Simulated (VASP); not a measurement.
# A VASP study of FeSb (PBEsol + U): structure first, properties next, part 5 of 8

Aim: relax FeSb, then compute properties on the relaxed cell. The start is a cell from a database of measured crystal structures.

VASP 6.6.1; PBEsol, DFT+U (Fe d 5 eV), spin-polarised from a ferromagnetic start; plane waves and PAW (Fe, Sb).

Still holding for the runs below: The magnetic state follows from one typed start and may not be the lowest. The k-mesh is coarse for a metal. A U on the itinerant d states of such a compound is hard to justify; it moves the bands at the Fermi level and favours large moments.

So far, moment of the cell, from the last line of the log (μB): step 2 (full relaxation (PBEsol + U)) 6.30; step 3 (k-mesh 7×7×5) 6.32. The relaxed cell has a = 4.236, c = 5.403 Å (conventional setting).

The database entry behind the starting cell differs from later determinations by our own check (0.1 to 0.3 % short, probably kX units), so it need not match the best structure at ambient conditions.

### 5. Band structure (PBEsol + U)

The mesh alone shows little of the dispersion and can miss band extrema, so KPOINTS_OPT adds a path through the symmetry points after the self-consistent cycle.

The input, INCAR:

```
SYSTEM = FeSb
PREC = Accurate
ENCUT = 400
EDIFF = 1E-06
NELM = 100
ISMEAR = 0
SIGMA = 0.05
LREAL = .FALSE.
ALGO = Normal
GGA = PS
NBANDS = 29
ISPIN = 2
MAGMOM = 3.347 3.347 -0.129 -0.129
LDAU = .TRUE.
LDAUTYPE = 2
LDAUL = 2 -1
LDAUU = 5 0
LDAUJ = 0 0
LDAUPRINT = 1
LASPH = .TRUE.
LMAXMIX = 4
LORBIT = 11
LWAVE = .FALSE.
LCHARG = .FALSE.
KPAR = 4
```

The input, POSCAR:

```
FeSb
1.0
    4.2356207301      0.0000000000      0.0000000000
   -2.1178103651      3.6681551531      0.0000000000
    0.0000000000      0.0000000000      5.4033270623
Fe Sb
2 2
Direct
    0.0000000000      0.0000000000      0.0000000000
    0.0000000000      0.0000000000      0.5000000000
    0.3333333333      0.6666666667      0.2500000000
    0.6666666667      0.3333333333      0.7500000000
```

The input, KPOINTS:

```
Automatic mesh
0
Gamma
7 7 5
0 0 0
```

The input, KPOINTS_OPT:

```
Line mode
16
Line-mode
Reciprocal
  0.00000000   0.00000000   0.00000000 GAMMA
  0.50000000   0.00000000   0.00000000 M

  0.50000000   0.00000000   0.00000000 M
  0.33333333   0.33333333   0.00000000 K

  0.33333333   0.33333333   0.00000000 K
  0.00000000   0.00000000   0.00000000 GAMMA

  0.00000000   0.00000000   0.00000000 GAMMA
  0.00000000   0.00000000   0.50000000 A

  0.00000000   0.00000000   0.50000000 A
  0.50000000   0.00000000   0.50000000 L

  0.50000000   0.00000000   0.50000000 L
  0.33333333   0.33333333   0.50000000 H

  0.33333333   0.33333333   0.50000000 H
  0.00000000   0.00000000   0.50000000 A

  0.50000000   0.00000000   0.50000000 L
  0.50000000   0.00000000   0.00000000 M

  0.33333333   0.33333333   0.00000000 K
  0.33333333   0.33333333   0.50000000 H
```

PAW data sets: Fe and Sb (PBE family, release 64).

The run is started by

```
> mpirun -np 4 vasp_std
```

Log:

```text
[... set-up lines as in an earlier step ...]
 entering main loop
       N       E                     dE             d eps       ncg     rms          rms(c)
DAV:   1     0.139938661101E+03    0.13994E+03   -0.82840E+03  2784   0.676E+02
DAV:   2    -0.121121613628E+02   -0.15205E+03   -0.13987E+03  2864   0.181E+02
DAV:   3    -0.211997182455E+02   -0.90876E+01   -0.87723E+01  3408   0.561E+01
DAV:   4    -0.213762499845E+02   -0.17653E+00   -0.17619E+00  3283   0.758E+00
DAV:   5    -0.213811736165E+02   -0.49236E-02   -0.49234E-02  3422   0.135E+00    0.194E+01
DAV:   6    -0.215341964490E+02   -0.15302E+00   -0.25612E+01  3306   0.864E+01    0.289E+01
DAV:   7    -0.191472536225E+02    0.23869E+01   -0.93252E+00  3362   0.463E+01    0.714E+00
DAV:   8    -0.194733154059E+02   -0.32606E+00   -0.98320E-01  3924   0.595E+00    0.363E+00
DAV:   9    -0.197401250293E+02   -0.26681E+00   -0.67047E-01  4078   0.497E+00    0.222E+00
DAV:  10    -0.198732458468E+02   -0.13312E+00   -0.10366E-01  3490   0.304E+00    0.128E+00
DAV:  11    -0.199565449796E+02   -0.83299E-01   -0.12676E-01  3553   0.362E+00    0.634E-01
DAV:  12    -0.199696289220E+02   -0.13084E-01   -0.16373E-02  3660   0.116E+00    0.434E-01
DAV:  13    -0.199737142693E+02   -0.40853E-02   -0.41858E-03  3551   0.768E-01    0.155E-01
DAV:  14    -0.199741641040E+02   -0.44983E-03   -0.84789E-04  3953   0.240E-01    0.627E-02
DAV:  15    -0.199742446709E+02   -0.80567E-04   -0.10594E-04  4021   0.935E-02    0.337E-02
DAV:  16    -0.199742602385E+02   -0.15568E-04   -0.26955E-05  4108   0.599E-02    0.141E-02
DAV:  17    -0.199742677949E+02   -0.75564E-05   -0.95141E-06  3664   0.250E-02    0.726E-03
DAV:  18    -0.199742678812E+02   -0.86361E-07   -0.15420E-06  2134   0.133E-02
   1 F= -.19974268E+02 E0= -.19973424E+02  d E =-.168792E-02  mag=     6.3186
 Start KPOINTS_OPT (optional k-point list driver)
k-point batch [1-24\144]
       N       E                     dE             ncg
DAV:   1     0.534482108270E+04   -0.50847E+04     2800
DAV:   2     0.170722278035E+04   -0.36376E+04     2882
DAV:   3     0.147768332322E+04   -0.22954E+03     3433
DAV:   4     0.147361514204E+04   -0.40682E+01     3233
DAV:   5     0.147350693236E+04   -0.10821E+00     3431
DAV:   6     0.147350370830E+04   -0.32241E-02     3316
DAV:   7     0.147350355069E+04   -0.15761E-03     3521
DAV:   8     0.147350354541E+04   -0.52791E-05     2569
DAV:   9     0.147350354511E+04   -0.29970E-06     2003
[...]
k-point batch [121-144\144]
       N       E                     dE             ncg
DAV:   1     0.522021243863E+04   -0.11894E+05     2784
DAV:   2     0.164989915050E+04   -0.35703E+04     2910
DAV:   3     0.142614141126E+04   -0.22376E+03     3364
DAV:   4     0.142210042296E+04   -0.40410E+01     3305
DAV:   5     0.142199030873E+04   -0.11011E+00     3588
DAV:   6     0.142198754927E+04   -0.27595E-02     3376
DAV:   7     0.142198741374E+04   -0.13553E-03     3690
DAV:   8     0.142198740990E+04   -0.38425E-05     2582
DAV:   9     0.142198740967E+04   -0.22430E-06     2186
```

Run time: 5.3 min. Hardware: 4 MPI ranks of AMD EPYC 7R43, shared host; peak memory 0.95 GiB; 21 min of CPU time.

Parts of OUTCAR (step 5):

```text
   k-points           NKPTS =     24   k-points in BZ     NKDIM =     24   number of bands    NBANDS=     29

   NELECT =      26.0000    total number of electrons

atom =   1  type =  1  l = 2

 onsite density matrix

spin component  1

  0.9489  0.0000  0.0000  0.0023  0.0000
  0.0000  0.9475  0.0000 -0.0000  0.0023
  0.0000  0.0000  0.9337  0.0000  0.0000
  0.0023 -0.0000  0.0000  0.9475 -0.0000
  0.0000  0.0023  0.0000 -0.0000  0.9489

spin component  2

  0.1516 -0.0000  0.0000 -0.1029 -0.0000
 -0.0000  0.1151 -0.0000 -0.0000 -0.1029
  0.0000 -0.0000  0.9002 -0.0000  0.0000
 -0.1029 -0.0000 -0.0000  0.1151  0.0000
 -0.0000 -0.1029  0.0000  0.0000  0.1516

 occupancies and eigenvectors

  o =  0.0288  v =  0.0000  0.0000  0.0000  0.0000  0.0000 -0.5743 -0.3434  0.0000 -0.6851 -0.2878      0.0000  0.0000  0.0000  0.0000  0.0000  0.0000  0.0000  0.0000  0.0000  0.0000
  o =  0.0288  v =  0.0000  0.0000  0.0000  0.0000  0.0000 -0.2878  0.6851 -0.0000 -0.3434  0.5743      0.0000  0.0000  0.0000  0.0000  0.0000  0.0000  0.0000  0.0000  0.0000  0.0000
  o =  0.2379  v =  0.0000  0.0000  0.0000  0.0000  0.0000 -0.6852  0.2877  0.0000  0.5744 -0.3432      0.0000  0.0000  0.0000  0.0000  0.0000  0.0000  0.0000  0.0000  0.0000  0.0000
  o =  0.2379  v =  0.0000  0.0000  0.0000  0.0000  0.0000 -0.3432 -0.5744 -0.0000  0.2877  0.6852      0.0000  0.0000  0.0000  0.0000  0.0000  0.0000  0.0000  0.0000  0.0000  0.0000
  o =  0.9002  v =  0.0000  0.0000  0.0000  0.0000  0.0000  0.0000 -0.0000  1.0000 -0.0000  0.0000      0.0000  0.0000  0.0000  0.0000  0.0000  0.0000  0.0000  0.0000  0.0000  0.0000
  o =  0.9337  v =  0.0000 -0.0000 -1.0000 -0.0000  0.0000  0.0000  0.0000  0.0000  0.0000  0.0000      0.0000  0.0000  0.0000  0.0000  0.0000  0.0000  0.0000  0.0000  0.0000  0.0000
  o =  0.9458  v =  0.5292 -0.3609  0.0000 -0.7208  0.2650  0.0000  0.0000  0.0000  0.0000  0.0000      0.0000  0.0000  0.0000  0.0000  0.0000  0.0000  0.0000  0.0000  0.0000  0.0000
  o =  0.9458  v = -0.2650 -0.7208  0.0000  0.3609  0.5292  0.0000  0.0000  0.0000  0.0000  0.0000      0.0000  0.0000  0.0000  0.0000  0.0000  0.0000  0.0000  0.0000  0.0000  0.0000
  o =  0.9506  v =  0.7208  0.2650  0.0000  0.5292  0.3609  0.0000  0.0000  0.0000  0.0000  0.0000      0.0000  0.0000  0.0000  0.0000  0.0000  0.0000  0.0000  0.0000  0.0000  0.0000
  o =  0.9506  v =  0.3609 -0.5292 -0.0000  0.2650 -0.7208  0.0000  0.0000  0.0000  0.0000  0.0000      0.0000  0.0000  0.0000  0.0000  0.0000  0.0000  0.0000  0.0000  0.0000  0.0000

atom =   2  type =  1  l = 2

 onsite density matrix

spin component  1

  0.9489 -0.0000  0.0000 -0.0023  0.0000
 -0.0000  0.9475 -0.0000 -0.0000 -0.0023
  0.0000 -0.0000  0.9337 -0.0000  0.0000
 -0.0023 -0.0000 -0.0000  0.9475  0.0000
  0.0000 -0.0023  0.0000  0.0000  0.9489

spin component  2

  0.1516  0.0000  0.0000  0.1029 -0.0000
  0.0000  0.1151  0.0000 -0.0000  0.1029
  0.0000  0.0000  0.9002  0.0000  0.0000
  0.1029 -0.0000  0.0000  0.1151 -0.0000
 -0.0000  0.1029  0.0000 -0.0000  0.1516

 occupancies and eigenvectors

  o =  0.0288  v =  0.0000  0.0000  0.0000  0.0000  0.0000 -0.5744  0.3431  0.0000  0.6853 -0.2876      0.0000  0.0000  0.0000  0.0000  0.0000  0.0000  0.0000  0.0000  0.0000  0.0000
  o =  0.0288  v =  0.0000  0.0000  0.0000  0.0000  0.0000 -0.2876 -0.6853 -0.0000  0.3431  0.5744      0.0000  0.0000  0.0000  0.0000  0.0000  0.0000  0.0000  0.0000  0.0000  0.0000
  o =  0.2379  v =  0.0000  0.0000  0.0000  0.0000  0.0000 -0.6853 -0.2876  0.0000 -0.5744 -0.3431      0.0000  0.0000  0.0000  0.0000  0.0000  0.0000  0.0000  0.0000  0.0000  0.0000
  o =  0.2379  v =  0.0000  0.0000  0.0000  0.0000  0.0000 -0.3431  0.5744 -0.0000 -0.2876  0.6853      0.0000  0.0000  0.0000  0.0000  0.0000  0.0000  0.0000  0.0000  0.0000  0.0000
  o =  0.9002  v =  0.0000  0.0000  0.0000  0.0000  0.0000  0.0000  0.0000  1.0000  0.0000  0.0000      0.0000  0.0000  0.0000  0.0000  0.0000  0.0000  0.0000  0.0000  0.0000  0.0000
  o =  0.9337  v =  0.0000  0.0000 -1.0000  0.0000  0.0000  0.0000  0.0000  0.0000  0.0000  0.0000      0.0000  0.0000  0.0000  0.0000  0.0000  0.0000  0.0000  0.0000  0.0000  0.0000
  o =  0.9458  v =  0.5292  0.3609  0.0000  0.7207  0.2650  0.0000  0.0000  0.0000  0.0000  0.0000      0.0000  0.0000  0.0000  0.0000  0.0000  0.0000  0.0000  0.0000  0.0000  0.0000
  o =  0.9458  v = -0.2650  0.7207  0.0000 -0.3609  0.5292  0.0000  0.0000  0.0000  0.0000  0.0000      0.0000  0.0000  0.0000  0.0000  0.0000  0.0000  0.0000  0.0000  0.0000  0.0000
  o =  0.9506  v = -0.7207  0.2650 -0.0000  0.5292 -0.3609  0.0000  0.0000  0.0000  0.0000  0.0000      0.0000  0.0000  0.0000  0.0000  0.0000  0.0000  0.0000  0.0000  0.0000  0.0000
  o =  0.9506  v = -0.3609 -0.5292  0.0000  0.2650  0.7207  0.0000  0.0000  0.0000  0.0000  0.0000      0.0000  0.0000  0.0000  0.0000  0.0000  0.0000  0.0000  0.0000  0.0000  0.0000

 E-fermi :   6.8043

 spin component 1
 k-point     1 :       0.0000    0.0000    0.0000
  band No.  band energies     occupation
    ...
      9       0.9331      1.00000
     10       1.3455      1.00000
     11       1.7763      1.00000
     12       1.7763      1.00000
     13       4.5136      1.00000
     14       6.8656      0.04154
     15       6.8656      0.04154
     16       7.5226      0.00000
     17       7.5226      0.00000
     18       9.2091      0.00000
    ...

 k-point     2 :       0.1429    0.0000    0.0000
  band No.  band energies     occupation
    ...
     11       1.7657      1.00000
     12       1.7762      1.00000
     13       4.4828      1.00000
     14       5.0319      1.00000
     15       5.8612      1.00000
     16       6.9766      0.00000
     17       8.4069      0.00000
     18       9.4359      0.00000
     19      10.4312      0.00000
     20      11.0839      0.00000
    ...

  Total        0.0088361      0.0088361      0.0070644     -0.0000000      0.0000000      0.0000000
  in kB        0.1686341      0.1686341      0.1348223     -0.0000000      0.0000000      0.0000000
  external PRESSURE =       0.1573635 kB  Pullay stress =       0.0000000 kB

 POSITION                                       TOTAL-FORCE (eV/Angst)
 -----------------------------------------------------------------------------------
      0.00000      0.00000      0.00000        -0.000000      0.000000     -0.000000
      0.00000      0.00000      2.70166        -0.000000      0.000000     -0.000000
     -0.00000      2.44544      1.35083        -0.000000      0.000000      0.000000
      2.11781      1.22272      4.05250         0.000000     -0.000000     -0.000000
 -----------------------------------------------------------------------------------
    total drift:                               -0.000000      0.000000      0.000000

  FREE ENERGIE OF THE ION-ELECTRON SYSTEM (eV)
  ---------------------------------------------------
  free  energy   TOTEN  =       -19.9742678812 eV

  energy  without entropy=      -19.9725799605  energy(sigma->0) =      -19.97342392

[... 10 parts as in an earlier step ...]

[... 12 further parts left out ...]
```

Spin-orbit coupling is off here; with elements this heavy it splits and shifts levels by tenths of an eV or more.

Numbers from this step:

```
bands    : 29
pressure : 0.01574 GPa
```

Spin up. The electronic bands at the labelled points (eV, zero at the Fermi level; # counts the bands kept):

```csv
point,#12,#13,#14,#15,#16,#17,#18,#19
Γ,-2.29,0.06,0.06,0.72,0.72,2.40,3.13,3.22
0.47 of the way,-3.06,-2.37,-1.65,-0.58,1.80,2.04,3.47,4.63
M,-3.20,-2.79,-2.71,-2.69,-0.26,2.33,2.41,4.39
0.47 of the way,-3.95,-2.50,-2.39,-1.83,-0.47,0.83,2.67,3.40
K,-3.87,-1.83,-1.44,-1.44,-1.04,-1.04,1.89,5.76
0.47 of the way,-3.75,-2.86,-2.40,0.44,0.46,1.12,3.37,4.18
Γ,-2.29,0.06,0.06,0.72,0.72,2.40,3.13,3.22
0.47 of the way,-2.14,0.30,0.30,0.77,0.77,1.62,2.84,3.89
A,-0.64,-0.64,0.72,0.72,0.72,0.72,3.91,3.91
0.47 of the way,-2.45,-2.45,-0.14,-0.14,0.33,0.33,3.60,3.60
L,-4.56,-4.56,-0.85,-0.85,0.29,0.29,4.25,4.25
0.47 of the way,-4.53,-4.53,-2.42,-2.42,1.87,1.87,4.67,4.67
H,-4.36,-4.36,-3.73,-3.73,2.85,2.85,5.97,5.97
0.53 of the way,-2.63,-2.63,-1.33,-1.33,1.21,1.21,4.13,4.13
A,-0.64,-0.64,0.72,0.72,0.72,0.72,3.91,3.91
jump to L,-4.56,-4.56,-0.85,-0.85,0.29,0.29,4.25,4.25
0.47 of the way,-4.31,-3.89,-2.09,-1.11,0.78,1.11,2.76,3.15
M,-3.20,-2.79,-2.71,-2.69,-0.26,2.33,2.41,4.39
jump to K,-3.87,-1.83,-1.44,-1.44,-1.04,-1.04,1.89,5.76
0.47 of the way,-4.02,-2.96,-2.91,-2.91,0.94,0.94,3.47,5.94
H,-4.36,-4.36,-3.73,-3.73,2.85,2.85,5.97,5.97
```

Of the projections kept (Fe, Sb), the largest for each band there; the rest of the weight can lie on other orbitals:

```csv
point,#12,#13,#14,#15,#16,#17,#18,#19
Γ,Fe 0.90,Sb 0.65,Sb 0.65,Sb 0.62,Sb 0.62,Sb 0.54,Sb 0.98,Fe 0.65
M,Fe 0.65,Sb 0.61,Sb 0.68,Sb 0.75,Fe 0.63,Sb 0.69,Fe 0.71,Fe 0.52
K,Fe 0.99,Sb 0.52,Sb 0.65,Sb 0.65,Sb 0.57,Sb 0.57,Fe 0.89,Sb 0.55
Γ,Fe 0.90,Sb 0.65,Sb 0.65,Sb 0.62,Sb 0.62,Sb 0.54,Sb 0.98,Fe 0.65
A,Sb 0.75,Sb 0.75,Sb 0.65,Sb 0.65,Sb 0.65,Sb 0.65,Fe 0.67,Fe 0.67
L,Fe 0.99,Fe 0.99,Sb 0.56,Sb 0.56,Sb 0.55,Sb 0.55,Sb 0.61,Sb 0.61
```

Spin down. The electronic bands at the labelled points (eV, zero at the Fermi level; # counts the bands kept):

```csv
point,#6,#7,#8,#9,#10,#11,#12,#13
Γ,-0.34,0.15,0.15,0.56,0.56,0.99,0.99,2.54
0.47 of the way,-1.85,-0.90,-0.60,-0.34,0.71,0.86,1.47,2.13
M,-2.66,-2.65,-1.54,-0.79,0.16,0.92,1.28,1.82
0.47 of the way,-2.58,-2.49,-1.61,-1.04,0.65,1.03,1.13,1.93
K,-2.14,-2.14,-1.80,-1.72,0.91,0.91,1.42,1.42
0.47 of the way,-2.12,-1.23,-0.80,-0.76,0.82,1.08,1.27,2.55
Γ,-0.34,0.15,0.15,0.56,0.56,0.99,0.99,2.54
0.47 of the way,-0.65,-0.65,-0.65,1.12,1.12,1.28,1.28,1.62
A,-1.63,-1.63,-0.41,-0.41,1.49,1.49,1.49,1.49
0.47 of the way,-1.81,-1.81,0.04,0.04,1.21,1.21,1.43,1.43
L,-2.04,-2.04,-0.93,-0.93,1.05,1.05,1.72,1.72
0.47 of the way,-2.42,-2.42,-0.74,-0.74,1.07,1.07,1.86,1.86
H,-2.45,-2.45,-0.72,-0.72,1.09,1.09,1.99,1.99
0.53 of the way,-2.09,-2.09,-0.08,-0.08,1.11,1.11,1.62,1.62
A,-1.63,-1.63,-0.41,-0.41,1.49,1.49,1.49,1.49
jump to L,-2.04,-2.04,-0.93,-0.93,1.05,1.05,1.72,1.72
0.47 of the way,-2.15,-1.74,-1.68,-0.56,0.72,0.94,1.22,2.01
M,-2.66,-2.65,-1.54,-0.79,0.16,0.92,1.28,1.82
jump to K,-2.14,-2.14,-1.80,-1.72,0.91,0.91,1.42,1.42
0.47 of the way,-2.73,-1.90,-1.22,-1.22,1.04,1.04,1.54,1.54
H,-2.45,-2.45,-0.72,-0.72,1.09,1.09,1.99,1.99
```

Of the projections kept (Fe, Sb), the largest for each band there; the rest of the weight can lie on other orbitals:

```csv
point,#6,#7,#8,#9,#10,#11,#12,#13
Γ,Fe 0.95,Sb 0.71,Sb 0.71,Fe 0.98,Fe 0.98,Fe 0.97,Fe 0.97,Sb 0.56
M,Sb 0.72,Fe 0.79,Fe 0.69,Fe 0.88,Fe 0.94,Fe 0.99,Fe 0.99,Fe 0.90
K,Sb 0.63,Sb 0.63,Fe 0.99,Sb 0.56,Fe 0.97,Fe 0.97,Fe 0.96,Fe 0.96
Γ,Fe 0.95,Sb 0.71,Sb 0.71,Fe 0.98,Fe 0.98,Fe 0.97,Fe 0.97,Sb 0.56
A,Fe 0.61,Fe 0.61,Sb 0.64,Sb 0.64,Fe 0.95,Fe 0.95,Fe 0.95,Fe 0.95
L,Sb 0.53,Sb 0.53,Fe 0.72,Fe 0.72,Fe 0.97,Fe 0.97,Fe 0.93,Fe 0.93
```

There is no gap at this level.

(Continued in part 6 of 8.)

[Lines on the potential files, build, host, timing and source positions are cut from VASP's logs without a mark.]

[Logs are printed without paths, hosts, clocks, repeated set-up lines and the standing remarks that a program may print on its own settings, such as how far it seeks lower states.]

[Hosts, paths, dates, database ids (printed as entryN), source tags and the programs' standing remarks are cut or masked in the printed files.]

[A measured line is paired with the nearest computed mode of its activity, which favours agreement.]

[In band tables of VASP the shares of atoms and orbitals are scaled to a sum of 1 inside the atoms' spheres.]
